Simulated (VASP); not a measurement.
# LiRh in VASP: further runs, part 2 of 2

VASP 6.6.1.

### Step 4. Single point, r2SCAN

POSCAR reads:

```
LiRh
1.0
    2.6523000000      0.0000000000      0.0000000000
   -1.3261500000      2.2969600000      0.0000000000
    0.0000000000      0.0000000000      4.3266000000
Li Rh
1 1
Direct
    0.0000000000      0.0000000000      0.5000000000
    0.7043697923      0.3333333333      0.0000000000
```

INCAR.step1 reads:

```
SYSTEM = LiRh
PREC     = Accurate       ! precision mode
ENCUT    = 830            ! plane-wave cutoff, eV
ISMEAR   = 1              ! smearing method
SIGMA    = 0.02           ! smearing width, eV
LREAL    = .False.        ! projectors in reciprocal space
LASPH    = .True.         ! aspherical terms in the spheres
NELM     = 120            ! most SCF steps
NBANDS   = 16             ! bands
GGA      = PE             ! functional
ALGO     = Normal         ! electronic algorithm
EDIFF    = 1E-5           ! SCF threshold, eV
LWAVE    = .True.         ! write WAVECAR
LCHARG   = .False.        ! write CHGCAR
GGA_COMPAT= .False.
```

INCAR.step2 reads:

```
SYSTEM = LiRh
PREC     = Accurate       ! precision mode
ENCUT    = 830            ! plane-wave cutoff, eV
EDIFF    = 1E-6           ! SCF threshold, eV
ISMEAR   = 1              ! smearing method
SIGMA    = 0.02           ! smearing width, eV
LREAL    = .False.        ! projectors in reciprocal space
LASPH    = .True.         ! aspherical terms in the spheres
NELM     = 120            ! most SCF steps
ALGO     = Normal         ! electronic algorithm
ISIF     = 2              ! what is computed and relaxed
LWAVE    = .False.        ! write WAVECAR
LCHARG   = .False.        ! write CHGCAR
METAGGA  = R2SCAN         ! meta-GGA
LMIXTAU  = .True.       
NBANDS   = 16             ! bands
ISTART   = 1            
GGA_COMPAT= .False.
```

KPOINTS reads:

```
regular mesh
0
Gamma
  8 8 4
  0 0 0
```

Potentials or basis: VASP PAW PBE potentials, release 64 (Li_sv, Rh_pv).

On the command line:

```bash
$ cat potpaw_PBE.64/Li_sv/POTCAR potpaw_PBE.64/Rh_pv/POTCAR > POTCAR
$ cp INCAR.step1 INCAR
$ mpirun -np 1 vasp_std > vasp.out
$ cp INCAR.step2 INCAR
$ mpirun -np 1 vasp_std > vasp.out
```

OUTCAR:

```text
SYSTEM = LiRh
   PREC = Accurate
   ENCUT = 830
   EDIFF = 1E-6
   ISMEAR = 1
   LREAL = .False.
   LASPH = .True.
   NELM = 120
   ISIF = 2
   METAGGA = R2SCAN
   ISTART = 1

 ion  position               nearest neighbor table
   1  0.000  0.000  0.500-   2 2.60   2 2.60   2 2.65   2 2.65   2 2.70   2 2.70
   2  0.704  0.333  0.000-   1 2.60   1 2.60   1 2.65   1 2.65   1 2.70   1 2.70

  LATTYP: Found a hexagonal cell.
 ALAT       =     2.6523000000
 C/A-ratio  =     1.6312634317

  Lattice vectors:

 A1 = (   2.6523000000,   0.0000000000,   0.0000000000)
 A2 = (  -1.3261500000,   2.2969600000,   0.0000000000)
 A3 = (   0.0000000000,   0.0000000000,   4.3266000000)

Analysis of symmetry for initial positions (statically):
=====================================================================
 Subroutine PRICEL returns:
 Original cell was already a primitive cell.

 Routine SETGRP: Setting up the symmetry group for a
 hexagonal supercell.

 Subroutine GETGRP returns: Found  2 space group operations
 (whereof  2 operations were pure point group operations)
 out of a pool of 24 trial point group operations.

[... 157 lines left out ...]
  ext. energy  EPLUGINS =         0.00000000
  ---------------------------------------------------
  free energy    TOTEN  =       -26.87153179 eV

  energy without entropy =      -26.87150279  energy(sigma->0) =      -26.87152212

 E-fermi :   6.4482     XC(G=0): -12.1068

 val. band max:        6.4439911545   @ k =  -0.2500   0.2500   0.2500
 cond. band min:       6.4508094255   @ k =  -0.2500   0.1250   0.0000
 fundamental gap:      0.0068182710
 Fermi energy:         6.4481667728

 k-point     1 :       0.0000    0.0000    0.0000
  band No.  band energies     occupation
      1     -40.5886      2.00000
      2     -40.4581      2.00000
      3     -40.4506      2.00000
      4     -40.4370      2.00000
      5       0.4196      2.00000
      6       2.7811      2.00000
[... 433 lines left out ...]
      3     -40.4867      2.00000
      4     -40.3899      2.00000
      5       2.1574      2.00000
      6       3.0689      2.00000
[... 8 lines left out ...]
     15      20.4546      0.00000
     16      23.1227      0.00000

 [... further k-points ...]
[... 5 lines left out ...]
  --------------------------------------------------------------------------------------
  -------------------------------------------------------------------------------------
  Total       -0.1678521     -0.1590221      0.0246462     -0.1699694      0.0000000      0.0000000
  in kB      -10.2026876     -9.6659626      1.4980872    -10.3313819      0.0000000      0.0000000
  external PRESSURE =      -6.1235210 kB  Pullay stress =       0.0000000 kB

 VOLUME and BASIS-vectors are now :
 -----------------------------------------------------------------------------
  energy-cutoff  :      830.00
  volume of cell :       26.36
      direct lattice vectors                 reciprocal lattice vectors
     2.652300000  0.000000000  0.000000000     0.377031256  0.217679019  0.000000000
    -1.326150000  2.296960000  0.000000000     0.000000000  0.435358038  0.000000000
     0.000000000  0.000000000  4.326600000     0.000000000  0.000000000  0.231128369

 POSITION                                       TOTAL-FORCE (eV/Angst)
 -----------------------------------------------------------------------------------
      0.00000      0.00000      2.16330         0.075409     -0.009327      0.000000
      1.42615      0.76565      0.00000        -0.075409      0.009327      0.000000
 -----------------------------------------------------------------------------------
    total drift:                                0.002138      0.000705      0.000000

  FREE ENERGIE OF THE ION-ELECTRON SYSTEM (eV)
  ---------------------------------------------------
  free  energy   TOTEN  =       -26.8715317907 eV

  energy  without entropy=      -26.8715027857  energy(sigma->0) =      -26.87152212
```

OUTCAR.step1:

```text
SYSTEM = LiRh
   PREC = Accurate
   ENCUT = 830
   ISMEAR = 1
   LREAL = .False.
   LASPH = .True.
[... 679 lines left out ...]
      0.00000      0.00000      2.16330         0.078803     -0.009553      0.000000
      1.42615      0.76565      0.00000        -0.078803      0.009553      0.000000
 -----------------------------------------------------------------------------------
    total drift:                                0.000012      0.000013      0.000000

  FREE ENERGIE OF THE ION-ELECTRON SYSTEM (eV)
  ---------------------------------------------------
  free  energy   TOTEN  =        -9.5126012486 eV

  energy  without entropy=       -9.5126025672  energy(sigma->0) =       -9.51260169
```

OSZICAR.step1:

```text
N       E                     dE             d eps       ncg     rms          rms(c)
DAV:   1     0.180754589107E+03    0.18075E+03   -0.13944E+04  3264   0.174E+03
DAV:   2    -0.437821571583E+01   -0.18513E+03   -0.17835E+03  3616   0.421E+02
DAV:   3    -0.101368391701E+02   -0.57586E+01   -0.56616E+01  5960   0.631E+01
DAV:   4    -0.102148140185E+02   -0.77975E-01   -0.77951E-01  3496   0.610E+00
DAV:   5    -0.102156893951E+02   -0.87538E-03   -0.87536E-03  4464   0.556E-01    0.843E+00
DAV:   6    -0.968683482319E+01    0.52885E+00   -0.32537E+00  3888   0.187E+01    0.299E+00
DAV:   7    -0.952167988342E+01    0.16515E+00   -0.42776E-01  3856   0.655E+00    0.131E+00
DAV:   8    -0.951284343658E+01    0.88364E-02   -0.11360E-02  4328   0.968E-01    0.363E-01
DAV:   9    -0.951256478448E+01    0.27865E-03   -0.18402E-03  4504   0.358E-01    0.832E-02
DAV:  10    -0.951259576861E+01   -0.30984E-04   -0.10075E-04  3992   0.947E-02    0.178E-02
DAV:  11    -0.951260124865E+01   -0.54800E-05   -0.75784E-06  3264   0.269E-02
   1 F= -.95126012E+01 E0= -.95126017E+01  d E =0.131857E-05
```

Wall time 4.4 min (1 thread of Intel Xeon Platinum 8488C (Sapphire Rapids), shared host); peak memory 0.24 GiB.

What came out:

| Item | Value |
| --- | --- |
| Free energy | -26.8715 eV |
| Pressure | -0.6 GPa |
| Largest force | 0.076 eV/Å |
| Band gap on the k mesh | zero (band 9 reaches 8.24 eV, above the bottom of band 10 at 6.37 eV) |

Forces in eV/Å, atoms in the order of the input:
```
Li   0.075 -0.009  0.000
Rh  -0.075  0.009  0.000
```

Levels at points of the mesh, in eV from the Fermi level:
```tsv
k point	band 6	band 7	band 8	band 9	band 10	band 11	band 12	band 13
(0.00, 0.00, 0.00)	-3.67	-1.96	-1.95	0.39	0.40	0.89	8.40	18.55
(0.50, 0.00, 0.00)	-3.58	-1.94	-0.34	1.61	1.79	5.66	8.39	10.83
(0.00, 0.50, 0.00)	-3.61	-2.02	-0.33	1.79	1.83	5.41	8.58	11.15
(0.50, 0.50, 0.00)	-3.64	-2.09	-0.33	1.79	2.03	5.19	8.76	11.46
(0.00, 0.00, 0.50)	-2.51	-1.95	-1.94	-1.90	0.35	0.37	13.01	16.11
(0.50, 0.00, 0.50)	-3.83	-0.74	-0.43	1.79	2.41	2.75	8.81	9.06
(0.00, 0.50, 0.50)	-3.78	-0.72	-0.42	1.79	2.15	2.69	8.89	9.37
(0.50, 0.50, 0.50)	-3.74	-0.71	-0.41	1.79	1.94	2.64	8.96	9.61
```

Caveat: the k points lie up to 0.36 Å⁻¹ apart; the PAW data sets were made with another functional, which shifts forces and pressure a little.
